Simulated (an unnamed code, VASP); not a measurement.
# Cross-check of VBiO4 between VASP and the unnamed code, part 2 of 2

One calculation is typed for both programs; each brings its own data sets. How far apart do they land? The cell is taken from a series of runs on this material, whose earlier steps may have relaxed, scaled, displaced or heated it; both programs get it as it stands.

VASP 6.6.1 and the unnamed code.

So far: The structure; the unnamed code: single point, HSE06.

## 3. VASP: single point, HSE06

Level of this step: HSE06, no spin polarisation; plane waves and PAW (V_sv, Bi_d, O) (VASP).

The same cell, functional and mesh now go to VASP, with its own data sets.

Lines of VASP's logs that name or quote its potential files are left out.

The run reads the wave functions of an earlier VASP run, which isn't shown here.

Input file INCAR:

```
SYSTEM = VBiO4
PREC = Accurate
ENCUT = 520
EDIFF = 1E-06
NELM = 100
ISMEAR = 0
SIGMA = 0.01
LREAL = .FALSE.
ALGO = Normal
LHFCALC = .TRUE.
AEXX = 0.25
GGA = PE
HFSCREEN = 0.208
LASPH = .TRUE.
NBANDS = 64
PRECFOCK = Fast
LORBIT = 11
LWAVE = .FALSE.
LCHARG = .FALSE.
KPAR = 8
NCORE = 2
ISIF = 2
```

Input file POSCAR:

```
VBiO4
1.0
   -2.5610529200      2.5610529200      5.7960647000
    2.5610529200     -2.5610529200      5.7960647000
    2.5610529200      2.5610529200     -5.7960647000
V Bi O
2 2 8
Direct
    0.5000000000      0.5000000000      0.0000000000
    0.2500000000      0.7500000000      0.5000000000
    0.0000000000      0.0000000000      0.0000000000
    0.7500000000      0.2500000000      0.5000000000
    0.1708510900      0.5619027600      0.8910062600
    0.3119027600      0.9208965000      0.8910516700
    0.0298448300      0.4208510900      0.1089483300
    0.6708965000      0.2798448300      0.1089937400
    0.0791035000      0.9701551700      0.3910062600
    0.7201551700      0.8291489100      0.3910516700
    0.5791489100      0.6880972400      0.6089937400
    0.4380972400      0.3291035000      0.6089483300
```

Input file KPOINTS:

```
Automatic mesh
0
Gamma
4 4 4
0 0 0
```

The projector-augmented-wave data sets are V_sv, Bi_d and O (PBE family, release 64).

Started as:

```console
$ mpirun -np 16 vasp_std
```

Numbers of over 12 decimals in the logs are rounded to 6 here.

The log of the run:

```text
[banner, memory and clock lines left out]
running   16 mpi-ranks, on    1 nodes
 distrk:  each k-point on    2 cores,    8 groups
 distr:  one band on    2 cores,    1 groups

 POSCAR found type information on POSCAR V BiO
 POSCAR found :  3 types and      12 ions
 LDA part: xc-table for (Slater+PW92), standard interpolation
 found WAVECAR, reading the header
 POSCAR, INCAR and KPOINTS ok, starting setup
 FFT: planning ... GRIDC
 FFT: planning ... GRID_SOFT
 FFT: planning ... GRID
 reading WAVECAR
 the WAVECAR file was read successfully
 initial charge from wavefunction
 entering main loop
       N       E                     dE             d eps       ncg     rms          rms(c)
DAV:   1    -0.111050114964E+03   -0.11105E+03   -0.36252E+00  1872   0.147E+01    0.953E+00
DAV:   2    -0.110649375585E+03    0.40074E+00   -0.25989E+00  1824   0.151E+01    0.445E+00
DAV:   3    -0.110588049466E+03    0.61326E-01   -0.66742E-01  1792   0.861E+00    0.271E+00
DAV:   4    -0.110594286974E+03   -0.62375E-02   -0.79986E-02  1872   0.278E+00    0.441E-01
DAV:   5    -0.110597408400E+03   -0.31214E-02   -0.90057E-03  2424   0.590E-01    0.255E-01
DAV:   6    -0.110596638738E+03    0.76966E-03   -0.33948E-03  2200   0.569E-01    0.356E-01
DAV:   7    -0.110596413345E+03    0.22539E-03   -0.13088E-03  2040   0.334E-01    0.875E-02
DAV:   8    -0.110596414818E+03   -0.14734E-05   -0.27723E-04  2488   0.135E-01    0.828E-02
DAV:   9    -0.110596420310E+03   -0.54915E-05   -0.43618E-05  2144   0.365E-02    0.373E-02
DAV:  10    -0.110596421626E+03   -0.13164E-05   -0.50545E-06  1888   0.161E-02    0.178E-02
DAV:  11    -0.110596423084E+03   -0.14576E-05   -0.28592E-06  1608   0.140E-02    0.150E-02
DAV:  12    -0.110596424146E+03   -0.10620E-05   -0.65631E-07  1168   0.723E-03    0.651E-03
DAV:  13    -0.110596424880E+03   -0.73449E-06   -0.35669E-07  1168   0.475E-03
   1 F= -.11059642E+03 E0= -.11059642E+03  d E =-.217044E-54
```

From OUTCAR (step 3):

```text
ion  position               nearest neighbor table
   1  0.500  0.500  0.000-   5 1.73  10 1.73   8 1.73  12 1.73
   2  0.250  0.750  0.500-   7 1.73  11 1.73   9 1.73   6 1.73
   3  0.000  0.000  0.000-  10 2.42   5 2.42  12 2.42   8 2.42   9 2.47   6 2.47  11 2.47   7 2.47
                             4 3.87   4 3.87   4 3.87   4 3.87
   4  0.750  0.250  0.500-   7 2.42  11 2.42   6 2.42   9 2.42   8 2.47  12 2.47   5 2.47  10 2.47
                             3 3.87   3 3.87   3 3.87   3 3.87
   5  0.171  0.562  0.891-   1 1.73   3 2.42   4 2.47
   6  0.312  0.921  0.891-   2 1.73   4 2.42   3 2.47
   7  0.030  0.421  0.109-   2 1.73   4 2.42   3 2.47
   8  0.671  0.280  0.109-   1 1.73   3 2.42   4 2.47
   9  0.079  0.970  0.391-   2 1.73   4 2.42   3 2.47
  10  0.720  0.829  0.391-   1 1.73   3 2.42   4 2.47
  11  0.579  0.688  0.609-   2 1.73   4 2.42   3 2.47
  12  0.438  0.329  0.609-   1 1.73   3 2.42   4 2.47

  LATTYP: Found a body centered tetragonal cell.
 ALAT       =     5.1221058400
 C/A-ratio  =     2.2631569441

 Subroutine GETGRP returns: Found  8 space group operations
 (whereof  4 operations were pure point group operations)

The static configuration has the point symmetry S_4 .
 The point group associated with its full space group is C_4h.

 Found     14 irreducible k-points:

   k-points           NKPTS =     14   k-points in BZ     NKDIM =     64   number of bands    NBANDS=     64

   dimension x,y,z NGX =    54 NGY =   54 NGZ =   54
   dimension x,y,z NGXF=   108 NGYF=  108 NGZF=  108

   ENCUT  =  520.0 eV  38.22 Ry    6.18 a.u.  12.71 12.71 12.71*2*pi/ulx,y,z

   NELECT =     104.0000    total number of electrons

 k-points in reciprocal lattice and weights: Automatic mesh
   0.00000000  0.00000000  0.00000000       0.016
   0.25000000 -0.00000000  0.00000000       0.125
   0.50000000 -0.00000000  0.00000000       0.062
   0.25000000  0.25000000  0.00000000       0.125
   0.50000000  0.25000000  0.00000000       0.125
   0.50000000 -0.25000000 -0.25000000       0.125
  -0.25000000  0.25000000  0.00000000       0.062
   0.50000000  0.50000000  0.00000000       0.031
   0.25000000  0.25000000  0.25000000       0.031
[...]
-0.25000000 -0.25000000  0.25000000       0.031
   0.50000000  0.50000000  0.50000000       0.016

  exchange ACFDT corr.  =         0.00000000  see jH, gK, PRB 81, 115126

 average (electrostatic) potential at core
       1 -70.7276       2 -70.7276       3 -99.3339       4 -99.3339       5 -63.1954
       6 -63.1954       7 -63.1954       8 -63.1954       9 -63.1954      10 -63.1954
      11 -63.1954      12 -63.1954

 E-fermi :   4.1367

 k-point     1 :       0.0000    0.0000    0.0000
  band No.  band energies     occupation
    ...
     48       2.2015      2.00000
     49       3.0506      2.00000
     50       3.0506      2.00000
     51       3.0521      2.00000
     52       3.4148      2.00000
     53       7.5783      0.00000
     54       8.0547      0.00000
     55       8.4096      0.00000
     56       8.6863      0.00000
     57       9.3290      0.00000
    ...

 k-point     2 :       0.2500   -0.0000    0.0000
  band No.  band energies     occupation
    ...
     48       2.5335      2.00000
     49       2.9398      2.00000
     50       3.0184      2.00000
     51       3.0351      2.00000
     52       3.6333      2.00000
     53       7.6104      0.00000
     54       7.9732      0.00000
     55       8.1621      0.00000
     56       8.2858      0.00000
     57       8.9846      0.00000
    ...

 k-point     3 :       0.5000   -0.0000    0.0000
  band No.  band energies     occupation
    ...
     48       2.5174      2.00000
     49       2.6495      2.00000
     50       2.7781      2.00000
     51       3.3889      2.00000
     52       3.9744      2.00000
     53       7.3440      0.00000
     54       7.8215      0.00000
     55       8.2351      0.00000
     56       8.2747      0.00000
     57       8.9226      0.00000
    ...

  Total       -2.4760814     -2.4760814     -1.7471157     -0.0000004     -0.0000000      0.0000000
  in kB      -26.0882636    -26.0882636    -18.4078020     -0.0000045     -0.0000000      0.0000000
  external PRESSURE =     -23.5281098 kB  Pullay stress =       0.0000000 kB

  energy-cutoff  :      520.00
  volume of cell :      152.07
      direct lattice vectors                 reciprocal lattice vectors
    -2.561052920  2.561052920  5.796064700     0.000000000  0.195232202  0.086265428
     2.561052920 -2.561052920  5.796064700     0.195232202  0.000000000  0.086265428
     2.561052920  2.561052920 -5.796064700     0.195232202  0.195232202  0.000000000

 POSITION                                       TOTAL-FORCE (eV/Angst)
 -----------------------------------------------------------------------------------
      0.00000      0.00000      5.79606        -0.000000     -0.000000     -0.000000
      2.56105      0.00000      2.89803        -0.000000     -0.000000     -0.000000
      0.00000      0.00000      0.00000        -0.000000     -0.000000     -0.000000
      0.00000      2.56105      2.89803        -0.000000     -0.000000     -0.000000
      3.28342      1.28041     -0.91724        -0.313131      0.555244      0.397288
      3.84170      0.72237      1.98079        -0.555244     -0.313131      0.397288
      1.28041     -0.72237      1.98079         0.555244      0.313131      0.397288
     -0.72237      1.28064      4.87882         0.313131     -0.555244      0.397288
      3.28342     -1.28064      3.81527        -0.313131      0.555244     -0.397288
      1.28064      0.72237      6.71331        -0.555244     -0.313131     -0.397288
      1.83869      1.28064      3.81527         0.313131     -0.555244     -0.397288
      1.28041      1.83869      0.91724         0.555244      0.313131     -0.397288
 -----------------------------------------------------------------------------------
    total drift:                               -0.000000      0.000000     -0.000000

  FREE ENERGIE OF THE ION-ELECTRON SYSTEM (eV)
  ---------------------------------------------------
  free  energy   TOTEN  =      -110.5964248802 eV

  energy  without entropy=     -110.5964248802  energy(sigma->0) =     -110.59642488

 total charge
# of ion       s       p       d       tot
------------------------------------------
    1        2.404   6.438   3.094  11.936
    2        2.404   6.438   3.094  11.936
    3        1.752   0.644  10.020  12.415
    4        1.752   0.644  10.020  12.415
    5        1.587   3.467   0.000   5.053
    6        1.587   3.467   0.000   5.053
    7        1.587   3.467   0.000   5.053
    8        1.587   3.467   0.000   5.053
    9        1.587   3.467   0.000   5.053
   10        1.587   3.467   0.000   5.053
   11        1.587   3.467   0.000   5.053
   12        1.587   3.467   0.000   5.053
--------------------------------------------------
tot         21.003  41.897  26.228  89.128

[... 3 further parts left out ...]
```

This run has no spin polarisation, so a moment on V, if there is one, isn't seen.

## 4. Comparison

Known differences besides the potentials themselves: exact exchange at q = 0 is treated differently, which shows on coarse meshes; VASP keeps PBE cores, the unnamed code makes them for the functional; fixed occupations in the unnamed code, narrow Gaussian smearing in VASP; the cutoff is 420 eV in the unnamed code and 520 eV in VASP; VASP takes a coarser grid for exact exchange (PRECFOCK = Fast). Total energies have different zeros and are not compared.

The two programs side by side:

```csv
quantity,unnamed code,VASP,difference
gap on the k mesh (eV),3.339,3.316,+0.023
```

A gap on the mesh is an upper bound, since the band edges may lie between its points; neither run holds spin-orbit coupling, which can move the band edges of a compound of Bi.

## 5. Outcome

```yaml
difference_in_gap_on_the_k_mesh_single_point_hse06: 0.023 eV
```

**Reading.** The difference in gap on the k mesh is 0.023 eV (single point, HSE06), within the 0.08 eV picked in this series as the mark of a large difference. Such differences can come from data sets, numerical settings and the points named under the comparisons, not from the functional's error against experiment.

[Lines on the potential files, build, host, timing and source positions are cut from VASP's logs without a mark.]

[Logs are printed without paths, hosts, clocks, repeated set-up lines and the standing remarks that a program may print on its own settings, such as how far it seeks lower states.]

[Hosts, paths, dates, database ids (printed as entryN), source tags and the programs' standing remarks are cut or masked in the printed files.]

[VASP runs that did not converge can be left out without a line of their own.]
